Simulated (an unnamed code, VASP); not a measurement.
# AlP in two plane-wave programs, part 2 of 2

Wanted: the spread between two codes on one cell, functional and k mesh. Of the first pair: The cell is taken from a series of runs on this material, whose earlier steps may have relaxed, scaled, displaced or heated it; both programs get it as it stands.

VASP 6.6.1 and the unnamed code.

So far: The structure; VASP: relaxation of cell and atoms, LDA, pair 1; the unnamed code: relaxation of cell and atoms, LDA, pair 1; Differences.

## Step 5: VASP: relaxation of cell and atoms, LDA, pair 2

Level of this step: LDA; plane waves and PAW (Al, P) (VASP).

The relaxed volume is the usual yardstick between codes: in a stiff, nearly cubic crystal its relative difference is about their pressure difference at one cell divided by the bulk modulus.

Contents of INCAR:

```
SYSTEM = AlP
PREC = Accurate
ENCUT = 500
EDIFF = 1E-07
NELM = 120
ISMEAR = 0
SIGMA = 0.02
LREAL = .FALSE.
ALGO = Normal
GGA = CA
NBANDS = 10
LORBIT = 11
LWAVE = .FALSE.
LCHARG = .FALSE.
ISIF = 3
IBRION = 2
NSW = 80
EDIFFG = -0.005
LASPH = .TRUE.
GGA_COMPAT = .FALSE.
NELMIN = 4
EFERMI = MIDGAP
```

Contents of POSCAR:

```
AlP
1.0
    0.0000000000      2.7255000000      2.7255000000
    2.7255000000      0.0000000000      2.7255000000
    2.7255000000      2.7255000000      0.0000000000
Al P
1 1
Direct
    0.0000000000      0.0000000000      0.0000000000
    0.7500000000      0.7500000000      0.7500000000
```

Contents of KPOINTS:

```
Automatic mesh
0
Gamma
8 8 8
0 0 0
```

The projector-augmented-wave data sets are Al and P (LDA family, release 64).

On the command line:

```
$ mpirun -np 1 vasp_std
```

Numbers of over 12 decimals in the logs are rounded to 6 here.

Output:

```text
[... set-up lines as in an earlier step ...]
 entering main loop
       N       E                     dE             d eps       ncg     rms          rms(c)
DAV:   1     0.959621009086E+01    0.95962E+01   -0.30940E+03   588   0.592E+02
DAV:   2    -0.110423814826E+02   -0.20639E+02   -0.19935E+02   794   0.891E+01
DAV:   3    -0.118382358666E+02   -0.79585E+00   -0.79448E+00   702   0.177E+01
DAV:   4    -0.118445714163E+02   -0.63355E-02   -0.63349E-02   724   0.195E+00
[...]
DAV:  11    -0.114114315129E+02   -0.19713E-05   -0.42493E-06   694   0.119E-02    0.121E-02
DAV:  12    -0.114114313120E+02    0.20089E-06   -0.13936E-06   632   0.510E-03    0.237E-03
DAV:  13    -0.114114313024E+02    0.96518E-08   -0.53402E-08   370   0.134E-03
   1 F= -.11411431E+02 E0= -.11411431E+02  d E =-.114114E+02
[...]
N       E                     dE             d eps       ncg     rms          rms(c)
DAV:   1    -0.114145993340E+02   -0.31680E-02   -0.62272E-02   624   0.124E+00    0.279E-01
[...]
DAV:   5    -0.114119595140E+02    0.13652E-04   -0.14243E-05   648   0.176E-02    0.141E-02
DAV:   6    -0.114119593721E+02    0.14194E-06   -0.56773E-07   652   0.489E-03    0.540E-03
DAV:   7    -0.114119593579E+02    0.14171E-07   -0.62730E-08   318   0.127E-03
   2 F= -.11411959E+02 E0= -.11411959E+02  d E =-.528056E-03
 trial-energy change:   -0.000528  1 .order   -0.000520   -0.002848    0.001809
 step:   0.6141(harm=  0.6116)  dis= 0.00000  next Energy=   -11.412308 (dE=-0.877E-03)
[...]
N       E                     dE             d eps       ncg     rms          rms(c)
DAV:   1    -0.114127018789E+02   -0.74251E-03   -0.92441E-03   620   0.475E-01    0.107E-01
DAV:   2    -0.114123780277E+02    0.32385E-03   -0.77703E-04   624   0.131E-01    0.610E-02
DAV:   3    -0.114123154743E+02    0.62553E-04   -0.22577E-04   686   0.671E-02    0.158E-02
DAV:   4    -0.114123109277E+02    0.45466E-05   -0.66200E-06   622   0.151E-02    0.135E-02
DAV:   5    -0.114123089271E+02    0.20006E-05   -0.21185E-06   648   0.680E-03    0.539E-03
DAV:   6    -0.114123089074E+02    0.19702E-07   -0.75065E-08   342   0.188E-03
   3 F= -.11412309E+02 E0= -.11412309E+02  d E =-.877605E-03
[...]
reached required accuracy - stopping structural energy minimisation
```

Parts of OUTCAR (step 5):

```text
  Total       -0.0005595     -0.0005595     -0.0005595      0.0000000      0.0000000      0.0000000
  in kB       -0.0223362     -0.0223362     -0.0223362      0.0000000      0.0000000      0.0000000
  external PRESSURE =      -0.0223362 kB  Pullay stress =       0.0000000 kB

 POSITION                                       TOTAL-FORCE (eV/Angst)
 -----------------------------------------------------------------------------------
      0.00000      0.00000      0.00000        -0.000000     -0.000000     -0.000000
      4.07623      4.07623      4.07623         0.000000      0.000000      0.000000
 -----------------------------------------------------------------------------------
    total drift:                                0.000000      0.000000     -0.000000

  FREE ENERGIE OF THE ION-ELECTRON SYSTEM (eV)
  ---------------------------------------------------
  free  energy   TOTEN  =       -11.4123089074 eV

  energy  without entropy=      -11.4123089074  energy(sigma->0) =      -11.41230891

[... 2 parts as in an earlier step ...]

[... 2 further parts left out ...]
[key lines of the parts left out:]
E-fermi :   5.2855
```

## Step 6: unnamed code: relaxation of cell and atoms, LDA, pair 2

The same cell, functional (in two slightly different forms), mesh and smearing now go to the unnamed code, which takes its cutoff from its data sets.

The cell is taken from a series of runs on this material, whose earlier steps may have relaxed, scaled, displaced or heated it; both programs get it as it stands.

Contents of input.yaml:

```yaml
crystal:
  lattice:
    - [0.0, 2.7255, 2.7255]
    - [2.7255, 0.0, 2.7255]
    - [2.7255, 2.7255, 0.0]
  atoms:
    - { symbol: Al, position: [0.0, 0.0, 0.0] }
    - { symbol: P, position: [0.75, 0.75, 0.75] }
kpoints:
  mp_grid: { grid: [8, 8, 8] }
hamiltonian:
  xc: lda
  pseudopotentials: { kind: paw, paw: { folder: soft_1 }, xc_functional: pbe }
scf:
  occupations: { method: gaussian, width: 0.02 }
output:
  forces: true
  stress: true
  eigenvalues: true
relax:
  adjacent_minimum: "off"
  f_tol: 0.005
  max_steps: 80
  cell: { stress_tol: 0.05 }
```

On the command line:

```
$ dft run input.yaml --threads 4 --pin off --max-ram 10240MiB --backend cpu --events-out ev --progress --plain --runs-dir out
```

Output:

```text
[...]
Crystal: 2 atoms, lattice volume = 40.492 Å³
Basis set: ecut = 420 eV, 749 PW (Γ)
Bands: 8, of which v1, the nominal top of the filled ones, is band 4 counted from 1 (3 counted from 0)
Symmetry: 24 space group operations
[...]
k-points: 29 of 512 (time reversal used)
[...]
P = ⅓ Tr σ = 0.0014 GPa (0.014 kbar)
--- Band table (eV; the first three rows and the last of 29) ---
[...]
--- Relaxed structure (3 steps of the walk, 3 accepted, 1 SCFs on fresh bases) ---
[...]
cell:  # Å, volume = 40.1120 Å³
    - [0, 2.716949, 2.716949]
    - [2.716949, 0, 2.716949]
    - [2.716949, 2.716949, 0]
  atoms:
    - { symbol: Al, position: [0, 0, 0] }
    - { symbol: P, position: [0.750000, 0.750000, 0.750000] }
[key lines of the parts left out:]
SCF converged after 5 iterations
Free energy (F): -1240.040120 eV
Fermi energy:    5.702129 eV
```

Run time: 1.4 s. Hardware: 4 threads of Intel Xeon Platinum 8488C (Sapphire Rapids), shared host; peak memory 0.37 GiB.

## Step 7: Side by side

Compared:

| quantity | unnamed code | VASP | difference |
| --- | --- | --- | --- |
| volume (Å³) | 40.11 | 40.14 | -0.06 % |
| edge a after relaxation, in the typed setting (Å) | 3.842 | 3.843 | -0.02 % |

## Step 8: unnamed code: relaxation, LDA

This run makes the geometry at which the two programs are then compared.

The structure compared here is the end of the unnamed-code relaxation.

input.yaml, the sections that differ from step 6:

```yaml
crystal:
  lattice:
    - [0.0, 2.608271051, 2.7983922978]
    - [2.608271051, 0.0, 2.7983922978]
    - [2.608271051, 2.608271051, 0.0]
  atoms:
    - { symbol: Al, position: [0.0, 0.0, 0.0] }
    - { symbol: P, position: [0.75, 0.75, 0.75] }
  conventional_axes: [[-1, 1, 1], [1, -1, 1], [1, 1, -1]]
kpoints:
  mp_grid: { grid: [12, 12, 12] }
relax:
  adjacent_minimum: "off"
  f_tol: 0.001
  max_steps: 60
  cell: { stress_tol: 0.01, fix: [a, b, gamma] }
# hamiltonian, scf, output: as in step 6
```

Output:

```text
[...]
Crystal: 2 atoms, lattice volume = 38.075 Å³
Basis set: ecut = 420 eV, 757 PW (Γ)
Bands: 8, of which v1, the nominal top of the filled ones, is band 4 counted from 1 (3 counted from 0)
Symmetry: 8 space group operations
[...]
k-points: 163 of 1728 (time reversal used)
[...]
P = ⅓ Tr σ = 3.9331 GPa (39.331 kbar)
--- Band table (eV; the first three rows and the last of 163) ---
[...]
--- Relaxed structure (3 steps of the walk, 3 accepted, 1 SCFs on fresh bases) ---
[...]
cell:  # Å, volume = 38.4297 Å³
    - [0, 2.608271051, 2.824438]
    - [2.608271051, 0, 2.824438]
    - [2.608271051, 2.608271051, 0]
  atoms:
    - { symbol: Al, position: [0, 0, 0] }
    - { symbol: P, position: [0.75, 0.75, 0.75] }
[key lines of the parts left out:]
SCF converged after 5 iterations
Free energy (F): -1239.984744 eV
Fermi energy:    6.105058 eV
```

Run time: 5.5 s. Hardware: 4 threads of Intel Xeon Platinum 8488C (Sapphire Rapids), shared host; peak memory 0.46 GiB.

## Step 9: VASP: single point, LDA

The same cell, functional (in two slightly different forms), mesh and smearing now go to VASP, with its own data sets.

Contents of INCAR:

```
SYSTEM = AlP
PREC = Accurate
ENCUT = 500
EDIFF = 1E-06
NELM = 120
ISMEAR = 0
SIGMA = 0.02
LREAL = .FALSE.
ALGO = Normal
GGA = CA
NBANDS = 10
LORBIT = 11
LWAVE = .FALSE.
LCHARG = .FALSE.
ISIF = 2
LASPH = .TRUE.
GGA_COMPAT = .FALSE.
EFERMI = MIDGAP
```

Contents of POSCAR:

```
AlP
1.0
    0.0000000000      2.6082710510      2.8244380590
    2.6082710510      0.0000000000      2.8244380590
    2.6082710510      2.6082710510      0.0000000000
Al P
1 1
Direct
    0.0000000000      0.0000000000      0.0000000000
    0.7500000000      0.7500000000      0.7500000000
```

Contents of KPOINTS:

```
Automatic mesh
0
Gamma
12 12 12
0 0 0
```

On the command line:

```
$ mpirun -np 1 vasp_std
```

Output:

```text
[... set-up lines as in an earlier step ...]
 entering main loop
       N       E                     dE             d eps       ncg     rms          rms(c)
DAV:   1     0.104462367454E+02    0.10446E+02   -0.31096E+03  3276   0.594E+02
DAV:   2    -0.109640478672E+02   -0.21410E+02   -0.20339E+02  4270   0.921E+01
DAV:   3    -0.118104307338E+02   -0.84638E+00   -0.84483E+00  4202   0.183E+01
DAV:   4    -0.118161706065E+02   -0.57399E-02   -0.57392E-02  4038   0.178E+00
[...]
DAV:  10    -0.113560524443E+02   -0.83970E-05   -0.41268E-05  3846   0.367E-02    0.183E-02
DAV:  11    -0.113560545826E+02   -0.21384E-05   -0.57116E-06  3834   0.136E-02    0.164E-02
DAV:  12    -0.113560542431E+02    0.33952E-06   -0.18056E-06  1982   0.594E-03
   1 F= -.11356054E+02 E0= -.11356054E+02  d E =0.000000E+00
```

Hardware: 1 MPI rank of Intel Xeon Platinum 8488C (Sapphire Rapids), shared host.

OUTCAR, selected parts (step 9):

```text
  Total        1.4293484      1.4293484      0.0189148      0.0000000      0.0000000      0.0000000
  in kB       59.5910691     59.5910691      0.7885765      0.0000000      0.0000000      0.0000000
  external PRESSURE =      39.9902382 kB  Pullay stress =       0.0000000 kB

 POSITION                                       TOTAL-FORCE (eV/Angst)
 -----------------------------------------------------------------------------------
      0.00000      0.00000      0.00000         0.000000      0.000000      0.000000
      3.91241      3.91241      4.23666        -0.000000     -0.000000     -0.000000
 -----------------------------------------------------------------------------------
    total drift:                                0.000000      0.000000     -0.000000

  FREE ENERGIE OF THE ION-ELECTRON SYSTEM (eV)
  ---------------------------------------------------
  free  energy   TOTEN  =       -11.3560542431 eV

  energy  without entropy=      -11.3560542431  energy(sigma->0) =      -11.35605424

[... 3 further parts left out ...]
[key lines of the parts left out:]
E-fermi :   5.6751
```

The run ends at a pressure of 4.00 GPa.

## Step 10: Comparison

What differs besides the data sets and the points named for the pairs above, as far as they apply: the unnamed code's pressure holds a Pulay correction, VASP's none. Total energies have different zeros and are not compared.

Compared:

| quantity | unnamed code | VASP | difference |
| --- | --- | --- | --- |
| pressure (GPa) | 3.93 | 4.00 | -0.07 |
| gap on the k mesh (eV) | 1.050 | 1.044 | +0.006 |

A gap on the mesh is an upper bound, since the band edges may lie between its points.

## Step 11: What came out

```json
{"difference in volume (relaxation of cell and atoms, LDA, pair 1)": "-0.092 %", "difference in volume (relaxation of cell and atoms, LDA, pair 2)": "-0.060 %", "difference in gap on the k mesh (single point, LDA)": "0.0061 eV"}
```

The difference in volume is -0.092 % (relaxation of cell and atoms, LDA, pair 1), within the 1.2 % picked in this series as the mark of a large difference, as far as the stopping tolerances let one tell. 5 further pairs of this series are not shown here. Such differences can come from data sets, numerical settings and the points named under the comparisons, not from the functional's error against experiment.

[Lines on the potential files, build, host, timing and source positions are cut from VASP's logs without a mark.]

[Logs are printed without paths, hosts, clocks, repeated set-up lines and the standing remarks that a program may print on its own settings, such as how far it seeks lower states.]

[Hosts, paths, dates, database ids (printed as entryN), source tags and the programs' standing remarks are cut or masked in the printed files.]

[VASP runs that did not converge can be left out without a line of their own.]
